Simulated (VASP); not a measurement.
## GdIn: single point with PBEsol

GdIn:

```xyz
2
Lattice="3.7445 0.0000 0.0000 0.0000 3.7445 0.0000 0.0000 0.0000 3.7445" Properties=species:S:1:pos:R:3 pbc="T T T"
Gd    0.0000    0.0000    0.0000
In    1.8723    1.8723    1.8723
```

```json
{
  "Program": "VASP 6.6.1",
  "Task": "single point",
  "Functional": "PBEsol",
  "Potentials or basis": "VASP PAW PBE potentials, release 64 (Gd, In_d)",
  "Cutoff": "520 eV",
  "k mesh": "9 × 9 × 9",
  "Occupations": "fermi-dirac, width 0.05 eV",
  "Spin": "collinear spin, ferromagnetic start",
  "Starting moments": "[7.0, 0.0] μB",
  "Dipole correction": "no",
  "Further INCAR settings": "ALGO = Normal; EDIFF = 1e-07; NBANDS = 26"
}
```

| Property | Result |
| --- | --- |
| Pressure | -0.1 GPa |
| Net moment | 7.20 μB per cell |
| Site moments | Gd +6.85; In -0.03 μB |
| Valence electrons inside the program's atomic spheres | Gd 15.20; In 11.51 |

Levels at points of the mesh, in eV from the Fermi level:
Spin up:
```tsv
k point	band 15	band 16	band 17	band 18	band 19	band 20	band 21	band 22	band 23	band 24
(0.00, 0.00, 0.00)	-4.68	-4.68	-4.64	-0.72	-0.72	3.28	3.28	3.28	3.57	3.57
```
Spin down:
```tsv
k point	band 8	band 9	band 10	band 11	band 12	band 13	band 14	band 15	band 16	band 17
(0.00, 0.00, 0.00)	-14.23	-14.23	-7.96	0.09	0.09	0.41	0.41	0.41	0.48	0.48
```

It took 2 min on 1 thread of Intel(R) Xeon(R) Platinum 8488C (Sapphire Rapids) (shared host), peak memory 0.24 GiB.

Caveat: the PAW data sets were made with another functional, which shifts forces and pressure a little; spin-orbit coupling is left out, which moves the levels of the heavy elements; semilocal functionals describe open f shells poorly, which spoils levels, moments and volumes. The state reached can hang on the start; a lower one may exist.
